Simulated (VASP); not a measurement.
# YRh5 in VASP: single point with PBEsol

Aim: the single point of YRh5 with PBEsol.

All numbers are computed with VASP 6.6.1; they aren't measurements. Logs are shortened: lines on timing, memory, paths and dates and some standing lists are left out, and cuts for length are marked.

## Step 1: The cell of the first run

The typed cell holds 6 atoms: a = 5.102 Å, b = 5.102 Å, c = 4.262 Å, α = 90.00°, β = 90.00°, γ = 120.00°.

## Step 2: Single point, PBEsol

INCAR reads:

```
SYSTEM = YRh5
PREC = Accurate
ENCUT = 520
EDIFF = 1E-6
ISMEAR = -1
SIGMA = 0.038
LREAL = .False.
LASPH = .True.
NELM = 100
ALGO = Normal
ISIF = 2
LWAVE = .False.
LCHARG = .True.
GGA = PS
LELF = .True.
LVHAR = .True.
NBANDS = 52
```

KPOINTS reads:

```
Automatic mesh
0
Gamma
  8 8 8
  0 0 0
```

POSCAR reads:

```
YRh5
1.0
    5.1023077200      0.0000000000      0.0000000000
   -2.5511538600      4.4187314800      0.0000000000
    0.0000000000      0.0000000000      4.2616824200
Rh Y
5 1
Direct
    0.3333000000      0.6667000000      0.0000000000
    0.6666000000      0.3333000000      0.0000000000
    0.5000000000      0.0000000000      0.5000000000
    0.5000000000      0.5000000000      0.5000000000
    0.0000000000      0.5000000000      0.5000000000
    0.0000000000      0.0000000000      0.0000000000
```

Potentials or basis: VASP PAW PBE potentials, release 64 (Rh_pv, Y_sv).

Started as:

```bash
cat potpaw_PBE.64/Rh_pv/POTCAR potpaw_PBE.64/Y_sv/POTCAR > POTCAR
mpirun -np 1 vasp_std > vasp.out
```

OUTCAR:

```text
SYSTEM = YRh5
   PREC = Accurate
   ENCUT = 520
   EDIFF = 1E-6
   ISMEAR = -1
   LREAL = .False.
   LASPH = .True.
   NELM = 100
   ISIF = 2
   GGA = PS

 ion  position               nearest neighbor table
   1  0.333  0.667  0.000-   5 2.59   5 2.59   3 2.59   3 2.59   4 2.59   4 2.59   6 2.95   2 2.95
                             6 2.95   2 2.95   2 2.95   6 2.95
   2  0.667  0.333  0.000-   4 2.59   4 2.59   3 2.59   3 2.59   5 2.59   5 2.59   6 2.95   1 2.95
                             6 2.95   1 2.95   1 2.95   6 2.95
   3  0.500  0.000  0.500-   4 2.55   5 2.55   4 2.55   5 2.55   1 2.59   2 2.59   1 2.59   2 2.59
                             6 3.32   6 3.32   6 3.32   6 3.32
   4  0.500  0.500  0.500-   5 2.55   5 2.55   3 2.55   3 2.55   2 2.59   2 2.59   1 2.59   1 2.59
                             6 3.32   6 3.32   6 3.32   6 3.32
   5  0.000  0.500  0.500-   4 2.55   4 2.55   3 2.55   3 2.55   1 2.59   1 2.59   2 2.59   2 2.59
                             6 3.32   6 3.32   6 3.32   6 3.32
   6  0.000  0.000  0.000-   2 2.95   1 2.95   2 2.95   1 2.95   2 2.95   1 2.95   3 3.32   3 3.32
                             3 3.32   3 3.32   5 3.32   5 3.32   5 3.32   4 3.32   4 3.32   5 3.32

  LATTYP: Found a hexagonal cell.
 ALAT       =     5.1023077200
 C/A-ratio  =     0.8352460600

  Lattice vectors:

 A1 = (   5.1023077200,   0.0000000000,   0.0000000000)
 A2 = (  -2.5511538600,   4.4187314800,   0.0000000000)
 A3 = (   0.0000000000,   0.0000000000,   4.2616824200)

Analysis of symmetry for initial positions (statically):
=====================================================================
 Subroutine PRICEL returns:
 Original cell was already a primitive cell.

 Routine SETGRP: Setting up the symmetry group for a
 hexagonal supercell.

 Subroutine GETGRP returns: Found  4 space group operations
 (whereof  4 operations were pure point group operations)
 out of a pool of 24 trial point group operations.

The static configuration has the point symmetry C_2v.

Analysis of symmetry for dynamics (positions and initial velocities):
=====================================================================
 Subroutine PRICEL returns:
 Original cell was already a primitive cell.

 Routine SETGRP: Setting up the symmetry group for a
 hexagonal supercell.

 Subroutine GETGRP returns: Found  4 space group operations
 (whereof  4 operations were pure point group operations)
 out of a pool of 24 trial point group operations.

The dynamic configuration has the point symmetry C_2v.

 Subroutine INISYM returns: Found  4 space group operations
 (whereof  4 operations are pure point group operations),
 and found     1 'primitive' translations

----------------------------------------------------------------------------------------

                                     Primitive cell

  volume of cell :      96.0827

  direct lattice vectors                    reciprocal lattice vectors
     5.102307720  0.000000000  0.000000000     0.195989747  0.113154647  0.000000000
    -2.551153860  4.418731480  0.000000000     0.000000000  0.226309294  0.000000000
     0.000000000  0.000000000  4.261682420     0.000000000  0.000000000  0.234649113

  length of vectors
     5.102307720  5.102310644  4.261682420     0.226309423  0.226309294  0.234649113

  position of ions in fractional coordinates (direct lattice)
     0.333300000  0.666700000  0.000000000
     0.666600000  0.333300000  0.000000000
     0.500000000  0.000000000  0.500000000
     0.500000000  0.500000000  0.500000000
     0.000000000  0.500000000  0.500000000
     0.000000000  0.000000000  0.000000000

  ion indices of the primitive-cell ions
   primitive index   ion index
                 1           1
                 2           2
                 3           3
                 4           4
                 5           5
                 6           6

----------------------------------------------------------------------------------------

 KPOINTS: Automatic mesh

Automatic generation of k-mesh.
 Grid dimensions read from file:
 generate k-points for:    8    8    8

 Generating k-lattice:

  Cartesian coordinates                     Fractional coordinates (reciprocal lattice)
     0.024498718  0.014144331  0.000000000     0.125000000  0.000000000  0.000000000
     0.000000000  0.028288662  0.000000000     0.000000000  0.125000000  0.000000000
     0.000000000  0.000000000  0.029331139     0.000000000  0.000000000  0.125000000

  Length of vectors
     0.028288678  0.028288662  0.029331139

  Shift w.r.t. Gamma in fractional coordinates (k-lattice)
     0.000000000  0.000000000  0.000000000

 Subroutine IBZKPT returns following result:
 ===========================================

 Found    105 irreducible k-points:

 Following reciprocal coordinates:
            Coordinates               Weight
  0.000000  0.000000  0.000000      1.000000
  0.125000  0.000000  0.000000      4.000000
  0.000000  0.125000  0.000000      2.000000
  0.250000  0.000000  0.000000      4.000000
  0.000000  0.250000  0.000000      2.000000
  0.375000  0.000000  0.000000      4.000000
[... 16 lines left out ...]
  0.125000  0.000000  0.125000      8.000000
  0.000000  0.125000  0.125000      4.000000
 [... further k-points ...]
   k-points           NKPTS =    105   k-points in BZ     NKDIM =    105   number of bands    NBANDS=     52
   number of dos      NEDOS =    301   number of ions     NIONS =      6
   total plane-waves  NPLWV =  51200
   dimension x,y,z NGX =    40 NGY =   40 NGZ =   32
   dimension x,y,z NGXF=    80 NGYF=   80 NGZF=   64
   ions per type =               5   1
   NGX,Y,Z   is equivalent  to a cutoff of  13.03, 13.03, 12.48 a.u.
   NGXF,Y,Z  is equivalent  to a cutoff of  26.07, 26.07, 24.97 a.u.
 SYSTEM =  YRh5
   PREC   = accura    normal or accurate (medium, high low for compatibility)
   ISTART =      0    job   : 0-new  1-cont  2-samecut
   ICHARG =      2    charge: 1-file 2-atom 10-const
   ISPIN  =      1    spin polarized calculation?
   LNONCOLLINEAR =      F non collinear calculations
   LSORBIT =      F    spin-orbit coupling
   LASPH  =      T    aspherical Exc in radial PAW
   ENCUT  =  520.0 eV  38.22 Ry    6.18 a.u.   9.49  9.49  7.92*2*pi/ulx,y,z
   NELM   =    100;   NELMIN=  2; NELMDL= -5     # of ELM steps
   EDIFF  = 0.1E-05   stopping-criterion for ELM
   LREAL  =      F    real-space projection
   EDIFFG = 0.1E-04   stopping-criterion for IOM
   NSW    =      0    number of steps for IOM
   IBRION =     -1    ionic relax: 0-MD 1-quasi-New 2-CG
   NFREE  =      0    steps in history (QN), initial steepest desc. (CG)
   ISIF   =      2    stress and relaxation
   ISYM   =      2    0-nonsym 1-usesym 2-fastsym
   POTIM  = 0.5000    time-step for ionic-motion
   TEBEG  =    0.0;   TEEND  =   0.0 temperature during run
   PSTRESS=    0.0 pullay stress
   NELECT =      86.0000    total number of electrons
   NUPDOWN=      -1.0000    fix difference up-down
   EMIN   =  10.00;   EMAX   =-10.00  energy-range for DOS
   EFERMI =   0.00;   METHOD = LEGACY
   ISMEAR =    -1;   SIGMA  =   0.04  broadening in eV -4-tet -1-fermi 0-gaus
   EFERMI_NEDOS =   21; number of points for ismear=-14 and -15
   IALGO  =     38    algorithm
   IMIX   =      4    mixing-type and parameters
     AMIX     =   0.40;   BMIX     =  1.00
     AMIX_MAG =   1.60;   BMIX_MAG =  1.00
  volume/ion in A,a.u.               =      16.01       108.07
  Fermi-wavevector in a.u.,A,eV,Ry     =   1.577705  2.981431 33.866994  2.489154
  Thomas-Fermi vector in A             =   2.678347
   LORBIT       =      0    0 simple, 1 ext, 2 COOP (PROOUT), +10 PAW based schemes
   GGA     = PS    functional components
   LHFCALC =     F    Hartree Fock is set to
   AEXX    =    0.0000 exact exchange contribution
   IVDW    =     0    specifies the selected vdW correction
   LEPSILON=     F    determine dielectric tensor
   LRPA    =     F    only Hartree local field effects (RPA)
 non-spin polarized calculation
  energy-cutoff  :      520.00
  volume of cell :       96.08
 maximum number of plane-waves:      2631
 NGX is ok and might be reduce to    40
   NGX = 19   NGY = 19   NGZ = 15

 number of electron      85.9999992 magnetization

 Free energy of the ion-electron system (eV)
  ---------------------------------------------------
  ext. energy  EPLUGINS =         0.00000000
  ---------------------------------------------------
  free energy    TOTEN  =       -49.07734838 eV

  energy without entropy =      -49.03933274  energy(sigma->0) =      -49.05834056

 E-fermi :   9.1236     XC(G=0): -13.0476

 val. band max:        9.1215057825   @ k =  -0.3750   0.2500   0.3750
 cond. band min:       9.1277274527   @ k =   0.0000   0.1250   0.2500
 fundamental gap:      0.0062216703
 Fermi energy:         9.1236281369

 k-point     1 :       0.0000    0.0000    0.0000
  band No.  band energies     occupation
      1     -37.8935      2.00000
      2     -37.6658      2.00000
      3     -37.3334      2.00000
      4     -37.3334      2.00000
      5     -37.1891      2.00000
      6     -37.1890      2.00000
[... 44 lines left out ...]
     51      12.9920      0.00000
     52      12.9925      0.00000

 k-point     2 :       0.1250    0.0000    0.0000
  band No.  band energies     occupation
      1     -37.8692      2.00000
      2     -37.6564      2.00000
      3     -37.3383      2.00000
      4     -37.3192      2.00000
      5     -37.2501      2.00000
      6     -37.1891      2.00000
[... 44 lines left out ...]
     51      13.3423      0.00000
     52      13.6374      0.00000
[... 1153 lines left out ...]
     51      13.4160      0.00000
     52      13.4997      0.00000

 k-point    24 :       0.0000    0.1250    0.1250
  band No.  band energies     occupation
      1     -37.8924      2.00000
      2     -37.6259      2.00000
      3     -37.3342      2.00000
      4     -37.3153      2.00000
      5     -37.2517      2.00000
      6     -37.2139      2.00000
[... 44 lines left out ...]
     51      13.4159      0.00000
     52      13.4998      0.00000

 [... further k-points ...]

------------------------ aborting loop because EDIFF is reached ----------------------------------------

  FORCE on cell =-STRESS in cart. coord.  units (eV):
  Direction    XX          YY          ZZ          XY          YZ          ZX
  --------------------------------------------------------------------------------------
  -------------------------------------------------------------------------------------
  Total        2.7775020      2.7785579      1.9068273      0.0000000      0.0000000      0.0000000
  in kB       46.3147825     46.3323895     31.7963005      0.0000000      0.0000000      0.0000000
  external PRESSURE =      41.4811575 kB  Pullay stress =       0.0000000 kB

 VOLUME and BASIS-vectors are now :
 -----------------------------------------------------------------------------
  energy-cutoff  :      520.00
  volume of cell :       96.08
      direct lattice vectors                 reciprocal lattice vectors
     5.102307720  0.000000000  0.000000000     0.195989747  0.113154647  0.000000000
    -2.551153860  4.418731480  0.000000000     0.000000000  0.226309294  0.000000000
     0.000000000  0.000000000  4.261682420     0.000000000  0.000000000  0.234649113

 POSITION                                       TOTAL-FORCE (eV/Angst)
 -----------------------------------------------------------------------------------
     -0.00026      2.94597      0.00000         0.001776     -0.000961      0.000000
      2.55090      1.47276      0.00000         0.001776      0.000961      0.000000
      2.55115      0.00000      2.13084        -0.000164      0.000000      0.000000
      1.27558      2.20937      2.13084        -0.000971      0.000466      0.000000
     -1.27558      2.20937      2.13084        -0.000971     -0.000466      0.000000
      0.00000      0.00000      0.00000        -0.001447      0.000000      0.000000
 -----------------------------------------------------------------------------------
    total drift:                               -0.000008      0.000000      0.000000

  FREE ENERGIE OF THE ION-ELECTRON SYSTEM (eV)
  ---------------------------------------------------
  free  energy   TOTEN  =       -49.0773483841 eV

  energy  without entropy=      -49.0393327400  energy(sigma->0) =      -49.05834056
```

Wall time 9 min (1 thread of Intel Xeon Platinum 8259CL at 2.50GHz (Skylake/Cascade Lake), shared host); peak memory 0.53 GiB.

What came out:

- Free energy: -49.0773 eV
- Pressure: 4.1 GPa
- Band gap on the k mesh: zero (bands 43 and 44 overlap by 1.81 eV)

Forces on the atoms (eV/Å):
```
Rh   0.002 -0.001  0.000
Rh   0.002  0.001  0.000
Rh   0.000  0.000  0.000
Rh  -0.001  0.000  0.000
Rh  -0.001  0.000  0.000
Y   -0.001  0.000  0.000
```

Stress tensor (GPa, compression positive):
```
4.63 0.00 0.00
0.00 4.63 0.00
0.00 0.00 3.18
```

Caveat: the cell stands under pressure; the PAW data sets were made with another functional, which shifts forces and pressure a little.
